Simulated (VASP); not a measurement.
# PbAu2 (Fd-3m) in VASP: a series of runs, part 2 of 2

VASP 6.6.1. Earlier steps stand in the parts before.

## Step 4: Single point, r2SCAN

This run uses another cell than the first one, of 21.24 Å³/atom.

POSCAR

```
PbAu2
1.0
    0.0000000000      3.9944073800      3.9944073800
    3.9944073800      0.0000000000      3.9944073800
    3.9944073800      3.9944073800      0.0000000000
Pb Au
2 4
Direct
    0.0000000000      0.0000000000      0.0000000000
    0.2500000000      0.2500000000      0.2500000000
    0.6250000000      0.6250000000      0.6250000000
    0.1250000000      0.6250000000      0.6250000000
    0.6250000000      0.6250000000      0.1250000000
    0.6250000000      0.1250000000      0.6250000000
```

INCAR.step1

```
SYSTEM = PbAu2
PREC     = Accurate       ! precision mode
ENCUT    = 520            ! plane-wave cutoff, eV
ISMEAR   = -1             ! smearing method
SIGMA    = 0.1            ! smearing width, eV
LREAL    = .False.        ! projectors in reciprocal space
LASPH    = .True.         ! aspherical terms in the spheres
NELM     = 80             ! most SCF steps
NBANDS   = 45             ! bands
GGA      = PE             ! functional
ALGO     = Normal         ! electronic algorithm
EDIFF    = 1E-4           ! SCF threshold, eV
LWAVE    = .True.         ! write WAVECAR
LCHARG   = .False.        ! write CHGCAR
```

INCAR.step2

```
SYSTEM = PbAu2
PREC     = Accurate       ! precision mode
ENCUT    = 520            ! plane-wave cutoff, eV
EDIFF    = 1E-6           ! SCF threshold, eV
ISMEAR   = -1             ! smearing method
SIGMA    = 0.1            ! smearing width, eV
LREAL    = .False.        ! projectors in reciprocal space
LASPH    = .True.         ! aspherical terms in the spheres
NELM     = 80             ! most SCF steps
ALGO     = Normal         ! electronic algorithm
ISIF     = 2              ! what is computed and relaxed
LWAVE    = .False.        ! write WAVECAR
LCHARG   = .True.         ! write CHGCAR
METAGGA  = R2SCAN         ! meta-GGA
LMIXTAU  = .True.       
LELF     = .True.         ! ELF
LVHAR    = .True.       
NBANDS   = 45             ! bands
ISTART   = 1
```

KPOINTS

```
Automatic mesh
0
Gamma
  7 7 7
  0 0 0
```

Potentials or basis: VASP PAW PBE potentials, release 64 (Pb_d, Au).

Command:

```
> cat potpaw_PBE.64/Pb_d/POTCAR potpaw_PBE.64/Au/POTCAR > POTCAR
> cp INCAR.step1 INCAR
> mpirun -np 1 vasp_std > vasp.out
> cp INCAR.step2 INCAR
> mpirun -np 1 vasp_std > vasp.out
```

OUTCAR:

```text
SYSTEM = PbAu2
   PREC = Accurate
   ENCUT = 520
   EDIFF = 1E-6
   ISMEAR = -1
   LREAL = .False.
   LASPH = .True.
   NELM = 80
   ISIF = 2
   METAGGA = R2SCAN
   ISTART = 1

 ion  position               nearest neighbor table
   1  0.000  0.000  0.000-   3 3.31   5 3.31   6 3.31   3 3.31   4 3.31   5 3.31   3 3.31   4 3.31
                             6 3.31   4 3.31   5 3.31   6 3.31   2 3.46   2 3.46   2 3.46   2 3.46
   2  0.250  0.250  0.250-   4 3.31   5 3.31   6 3.31   3 3.31   4 3.31   6 3.31   3 3.31   4 3.31
                             5 3.31   3 3.31   5 3.31   6 3.31   1 3.46   1 3.46   1 3.46   1 3.46
   3  0.625  0.625  0.625-   4 2.82   5 2.82   6 2.82   5 2.82   6 2.82   4 2.82   1 3.31   2 3.31
                             1 3.31   2 3.31   1 3.31   2 3.31
   4  0.125  0.625  0.625-   3 2.82   5 2.82   6 2.82   3 2.82   5 2.82   6 2.82   2 3.31   1 3.31
                             1 3.31   2 3.31   2 3.31   1 3.31
   5  0.625  0.625  0.125-   3 2.82   3 2.82   4 2.82   6 2.82   6 2.82   4 2.82   1 3.31   2 3.31
                             1 3.31   2 3.31   1 3.31   2 3.31
   6  0.625  0.125  0.625-   3 2.82   5 2.82   3 2.82   4 2.82   5 2.82   4 2.82   2 3.31   1 3.31
                             2 3.31   2 3.31   1 3.31   1 3.31

  LATTYP: Found a face centered cubic cell.
 ALAT       =     7.9888147600
[... 192 lines left out ...]

 k-point     1 :       0.0000    0.0000    0.0000
  band No.  band energies     occupation
      1      -9.2943      2.00000
      2      -9.2943      2.00000
      3      -9.2943      2.00000
      4      -9.2691      2.00000
      5      -9.2691      2.00000
      6      -9.1338      2.00000
[... 949 lines left out ...]
     44      15.0821      0.00000
     45      15.3951      0.00000

------------------------ aborting loop because EDIFF is reached ----------------------------------------

  FORCE on cell =-STRESS in cart. coord.  units (eV):
  Direction    XX          YY          ZZ          XY          YZ          ZX
  --------------------------------------------------------------------------------------
  -------------------------------------------------------------------------------------
  Total        1.7190092      1.7190092      1.7190092     -0.0000000      0.0000000     -0.0000000
  in kB       21.6073612     21.6073612     21.6073612     -0.0000000      0.0000000     -0.0000000
  external PRESSURE =      21.6073612 kB  Pullay stress =       0.0000000 kB

 VOLUME and BASIS-vectors are now :
 -----------------------------------------------------------------------------
  energy-cutoff  :      520.00
  volume of cell :      127.46
      direct lattice vectors                 reciprocal lattice vectors
     0.000000000  3.994407380  3.994407380    -0.125175014  0.125175014  0.125175014
     3.994407380  0.000000000  3.994407380     0.125175014 -0.125175014  0.125175014
     3.994407380  3.994407380  0.000000000     0.125175014  0.125175014 -0.125175014

 POSITION                                       TOTAL-FORCE (eV/Angst)
 -----------------------------------------------------------------------------------
      0.00000      0.00000      0.00000         0.000000      0.000000      0.000000
      1.99720      1.99720      1.99720        -0.000000      0.000000     -0.000000
      4.99301      4.99301      4.99301         0.000000     -0.000000     -0.000000
      4.99301      2.99581      2.99581         0.000000     -0.000000     -0.000000
      2.99581      2.99581      4.99301         0.000000     -0.000000     -0.000000
      2.99581      4.99301      2.99581         0.000000     -0.000000     -0.000000
 -----------------------------------------------------------------------------------
    total drift:                                0.000000      0.000000      0.000000

  FREE ENERGIE OF THE ION-ELECTRON SYSTEM (eV)
  ---------------------------------------------------
  free  energy   TOTEN  =      -315.3085706173 eV

  energy  without entropy=     -315.2581013423  energy(sigma->0) =     -315.28333598
```

Wall time 3.3 min (1 thread of Intel Xeon 6975P-C (Granite Rapids), shared host); peak memory 0.33 GiB.

Results:

```
Free energy            : -315.3086 eV
Pressure               : 2.2 GPa
Band gap on the k mesh : zero (bands 36 and 37 overlap by 0.04 eV)
```

Caveat: the PAW data sets were made with another functional, which shifts forces and pressure a little; spin-orbit coupling is left out, which moves the levels of the heavy elements.

## Step 5: Single point, r2SCAN

This run uses another cell than the first one, of 21.68 Å³/atom.

Edit POSCAR of step 4 so:

```diff
@@ -2,5 +2,5 @@
 1.0
-    0.0000000000      3.9944073800      3.9944073800
-    3.9944073800      0.0000000000      3.9944073800
-    3.9944073800      3.9944073800      0.0000000000
+    0.0000000000      4.0213974395      4.0213974395
+    4.0213974395      0.0000000000      4.0213974395
+    4.0213974395      4.0213974395      0.0000000000
 Pb Au
```

INCAR.step1

```
SYSTEM = PbAu2
  ALGO = Normal
  EDIFF = 1E-4
  ENCUT = 520
  GGA = PE
  ISMEAR = -1
  LASPH = .TRUE.
  LCHARG = .FALSE.
  LREAL = .FALSE.
  LWAVE = .TRUE.
  NBANDS = 45
  NELM = 100
  PREC = Accurate
  SIGMA = 0.1
```

INCAR.step2

```
SYSTEM = PbAu2
  ALGO = Normal
  EDIFF = 1E-7
  ENCUT = 520
  ISIF = 2
  ISMEAR = -1
  ISTART = 1
  LASPH = .TRUE.
  LCHARG = .TRUE.
  LELF = .TRUE.
  LMIXTAU = .TRUE.
  LREAL = .FALSE.
  LVHAR = .TRUE.
  LWAVE = .FALSE.
  METAGGA = R2SCAN
  NBANDS = 45
  NELM = 100
  PREC = Accurate
  SIGMA = 0.1
```

KPOINTS

```
k-points
0
G
  7 7 7
  0 0 0
```

Potentials or basis: VASP PAW PBE potentials, release 64 (Pb_d, Au).

Command:

```
> cat potpaw_PBE.64/Pb_d/POTCAR potpaw_PBE.64/Au/POTCAR > POTCAR
> cp INCAR.step1 INCAR
> mpirun -np 1 vasp_std > vasp.out
> cp INCAR.step2 INCAR
> mpirun -np 1 vasp_std > vasp.out
```

OUTCAR:

```text
SYSTEM = PbAu2
   EDIFF = 1E-7
   ENCUT = 520
   ISIF = 2
   ISMEAR = -1
   ISTART = 1
   LASPH = .TRUE.
   LREAL = .FALSE.
   METAGGA = R2SCAN
   NELM = 100
   PREC = Accurate

 ion  position               nearest neighbor table
   1  0.000  0.000  0.000-   3 3.33   5 3.33   6 3.33   3 3.33   4 3.33   5 3.33   4 3.33   6 3.33
                             3 3.33   4 3.33   5 3.33   6 3.33   2 3.48   2 3.48   2 3.48   2 3.48
   2  0.250  0.250  0.250-   4 3.33   6 3.33   3 3.33   4 3.33   5 3.33   3 3.33   5 3.33   6 3.33
                             4 3.33   5 3.33   6 3.33   3 3.33   1 3.48   1 3.48   1 3.48   1 3.48
[... 1168 lines left out ...]
  -------------------------------------------------------------------------------------
  Total        0.0906730      0.0906730      0.0906730      0.0000000      0.0000000      0.0000000
  in kB        1.1169339      1.1169339      1.1169339      0.0000000      0.0000000      0.0000000
  external PRESSURE =       1.1169339 kB  Pullay stress =       0.0000000 kB

 VOLUME and BASIS-vectors are now :
 -----------------------------------------------------------------------------
  energy-cutoff  :      520.00
  volume of cell :      130.07
      direct lattice vectors                 reciprocal lattice vectors
     0.000000000  4.021397440  4.021397440    -0.124334888  0.124334888  0.124334888
     4.021397440  0.000000000  4.021397440     0.124334888 -0.124334888  0.124334888
     4.021397440  4.021397440  0.000000000     0.124334888  0.124334888 -0.124334888

 POSITION                                       TOTAL-FORCE (eV/Angst)
 -----------------------------------------------------------------------------------
      0.00000      0.00000      0.00000         0.000000     -0.000000     -0.000000
      2.01070      2.01070      2.01070        -0.000000      0.000000      0.000000
      5.02675      5.02675      5.02675         0.000000      0.000000     -0.000000
      5.02675      3.01605      3.01605         0.000000      0.000000     -0.000000
      3.01605      3.01605      5.02675         0.000000      0.000000     -0.000000
      3.01605      5.02675      3.01605         0.000000      0.000000     -0.000000
 -----------------------------------------------------------------------------------
    total drift:                                0.000000      0.000000      0.000000

  FREE ENERGIE OF THE ION-ELECTRON SYSTEM (eV)
  ---------------------------------------------------
  free  energy   TOTEN  =      -315.3281892370 eV

  energy  without entropy=     -315.2794972264  energy(sigma->0) =     -315.30384323
```

It took 3.4 min on 1 thread of Intel Xeon 6975P-C (Granite Rapids), shared host; peak memory 0.33 GiB.

What came out:

* Free energy: -315.3282 eV
* Pressure: 0.1 GPa

Caveat: the PAW data sets were made with another functional, which shifts forces and pressure a little; spin-orbit coupling is left out, which moves the levels of the heavy elements.

## Step 6: Single point, r2SCAN

This run uses another cell than the first one, of 21.68 Å³/atom.

Edit POSCAR of step 5 so:

```diff
@@ -2,5 +2,5 @@
 1.0
-    0.0000000000      4.0213974395      4.0213974395
-    4.0213974395      0.0000000000      4.0213974395
-    4.0213974395      4.0213974395      0.0000000000
+    0.0000000000      4.0213974400      4.0213974400
+    4.0213974400      0.0000000000      4.0213974400
+    4.0213974400      4.0213974400      0.0000000000
 Pb Au
```

INCAR.step1

```
SYSTEM = PbAu2
PREC     = Accurate       ! precision mode
ENCUT    = 520            ! plane-wave cutoff, eV
ISMEAR   = -1             ! smearing method
SIGMA    = 0.1            ! smearing width, eV
LREAL    = .False.        ! projectors in reciprocal space
LASPH    = .True.         ! aspherical terms in the spheres
NELM     = 80             ! most SCF steps
NBANDS   = 45             ! bands
GGA      = PE             ! functional
ALGO     = Normal         ! electronic algorithm
EDIFF    = 1E-4           ! SCF threshold, eV
LWAVE    = .True.         ! write WAVECAR
LCHARG   = .False.        ! write CHGCAR
```

INCAR.step2

```
SYSTEM = PbAu2
PREC     = Accurate       ! precision mode
ENCUT    = 520            ! plane-wave cutoff, eV
EDIFF    = 1E-7           ! SCF threshold, eV
ISMEAR   = -1             ! smearing method
SIGMA    = 0.1            ! smearing width, eV
LREAL    = .False.        ! projectors in reciprocal space
LASPH    = .True.         ! aspherical terms in the spheres
NELM     = 80             ! most SCF steps
ALGO     = Normal         ! electronic algorithm
ISIF     = 2              ! what is computed and relaxed
LWAVE    = .False.        ! write WAVECAR
LCHARG   = .False.        ! write CHGCAR
METAGGA  = R2SCAN         ! meta-GGA
LMIXTAU  = .True.       
NBANDS   = 45             ! bands
ISTART   = 1
```

KPOINTS

```
Automatic mesh
0
Gamma
  7 7 7
  0 0 0
```

Potentials or basis: VASP PAW PBE potentials, release 64 (Pb_d, Au).

Command:

```
> cat potpaw_PBE.64/Pb_d/POTCAR potpaw_PBE.64/Au/POTCAR > POTCAR
> cp INCAR.step1 INCAR
> mpirun -np 1 vasp_std > vasp.out
> cp INCAR.step2 INCAR
> mpirun -np 1 vasp_std > vasp.out
```

OUTCAR:

```text
SYSTEM = PbAu2
   PREC = Accurate
   ENCUT = 520
   EDIFF = 1E-7
   ISMEAR = -1
   LREAL = .False.
   LASPH = .True.
   NELM = 80
   ISIF = 2
   METAGGA = R2SCAN
   ISTART = 1

 ion  position               nearest neighbor table
   1  0.000  0.000  0.000-   5 3.33   3 3.33   3 3.33   4 3.33   3 3.33   6 3.33   6 3.33   4 3.33
                             6 3.33   5 3.33   4 3.33   5 3.33   2 3.48   2 3.48   2 3.48   2 3.48
   2  0.250  0.250  0.250-   5 3.33   4 3.33   6 3.33   3 3.33   3 3.33   3 3.33   4 3.33   4 3.33
                             5 3.33   6 3.33   5 3.33   6 3.33   1 3.48   1 3.48   1 3.48   1 3.48
[... 1168 lines left out ...]
  -------------------------------------------------------------------------------------
  Total        0.0906730      0.0906730      0.0906730      0.0000000      0.0000000     -0.0000000
  in kB        1.1169336      1.1169336      1.1169336      0.0000000      0.0000000     -0.0000000
  external PRESSURE =       1.1169336 kB  Pullay stress =       0.0000000 kB

 VOLUME and BASIS-vectors are now :
 -----------------------------------------------------------------------------
  energy-cutoff  :      520.00
  volume of cell :      130.07
      direct lattice vectors                 reciprocal lattice vectors
     0.000000000  4.021397440  4.021397440    -0.124334888  0.124334888  0.124334888
     4.021397440  0.000000000  4.021397440     0.124334888 -0.124334888  0.124334888
     4.021397440  4.021397440  0.000000000     0.124334888  0.124334888 -0.124334888

 POSITION                                       TOTAL-FORCE (eV/Angst)
 -----------------------------------------------------------------------------------
      0.00000      0.00000      0.00000         0.000000      0.000000      0.000000
      2.01070      2.01070      2.01070        -0.000000     -0.000000     -0.000000
      5.02675      5.02675      5.02675         0.000000      0.000000      0.000000
      5.02675      3.01605      3.01605         0.000000      0.000000      0.000000
      3.01605      3.01605      5.02675         0.000000      0.000000      0.000000
      3.01605      5.02675      3.01605         0.000000      0.000000      0.000000
 -----------------------------------------------------------------------------------
    total drift:                                0.000000      0.000000      0.000000

  FREE ENERGIE OF THE ION-ELECTRON SYSTEM (eV)
  ---------------------------------------------------
  free  energy   TOTEN  =      -315.3281892377 eV

  energy  without entropy=     -315.2794972272  energy(sigma->0) =     -315.30384323
```

OUTCAR.step1:

```text
SYSTEM = PbAu2
   PREC = Accurate
   ENCUT = 520
   ISMEAR = -1
   LREAL = .False.
   LASPH = .True.
[... 1196 lines left out ...]
      5.02675      3.01605      3.01605        -0.000000      0.000000      0.000000
      3.01605      3.01605      5.02675         0.000000      0.000000      0.000000
      3.01605      5.02675      3.01605         0.000000      0.000000      0.000000
 -----------------------------------------------------------------------------------
    total drift:                                0.000000      0.000000      0.000000

  FREE ENERGIE OF THE ION-ELECTRON SYSTEM (eV)
  ---------------------------------------------------
  free  energy   TOTEN  =       -20.4699139249 eV

  energy  without entropy=      -20.4168469498  energy(sigma->0) =      -20.44338044
```

OSZICAR.step1:

```text
N       E                     dE             d eps       ncg     rms          rms(c)
DAV:   1     0.775647448959E+03    0.77565E+03   -0.34219E+04  1800   0.180E+03
DAV:   2     0.602188773901E+02   -0.71543E+03   -0.68543E+03  1900   0.479E+02
DAV:   3    -0.180490564568E+02   -0.78268E+02   -0.74711E+02  2017   0.172E+02
DAV:   4    -0.215690772956E+02   -0.35200E+01   -0.34795E+01  2105   0.350E+01
DAV:   5    -0.217059983214E+02   -0.13692E+00   -0.13688E+00  2393   0.746E+00    0.134E+01
DAV:   6    -0.205457266153E+02    0.11603E+01   -0.44598E+00  1969   0.114E+01    0.975E+00
DAV:   7    -0.204893766093E+02    0.56350E-01   -0.18830E-01  1962   0.260E+00    0.523E+00
DAV:   8    -0.204711288278E+02    0.18248E-01   -0.62722E-02  2355   0.146E+00    0.407E-01
DAV:   9    -0.204699361894E+02    0.11926E-02   -0.78084E-03  2366   0.761E-01    0.899E-02
DAV:  10    -0.204699139249E+02    0.22264E-04   -0.59010E-04  1780   0.137E-01
   1 F= -.20469914E+02 E0= -.20443380E+02  d E =-.530670E-01
```

Wall time 3.7 min (1 thread of Intel Xeon 6975P-C (Granite Rapids), shared host); peak memory 0.33 GiB.

Results:

| Quantity | Value |
| --- | --- |
| Free energy | -315.3282 eV |
| Pressure | 0.1 GPa |

Caveat: the PAW data sets were made with another functional, which shifts forces and pressure a little; spin-orbit coupling is left out, which moves the levels of the heavy elements.

## Step 7: Overview

```tsv
cell	gap on the mesh (eV)	pressure (GPa)
a = 5.571 Å, angles 60.0°, 6 atoms	none	7.1
a = 5.610 Å, angles 60.0°, 6 atoms	none	4.5
a = 5.649 Å, angles 60.0°, 6 atoms	none	2.2
a = 5.687 Å, angles 60.0°, 6 atoms	-	0.1
```

Alike in all rows: task single point; level r2SCAN; potentials or basis VASP PAW PBE potentials, release 64 (Pb_d, Au); no spin polarisation; k mesh 7 × 7 × 7; cutoff (eV) 520; smearing fermi-dirac 0.1 eV.

Caveats: the PAW data sets were made with another functional, which shifts forces and pressure a little; spin-orbit coupling is left out, which moves the levels of the heavy elements; the cell stands under pressure (at least some runs).

Absolute energies hang on the potentials; compare differences alone.
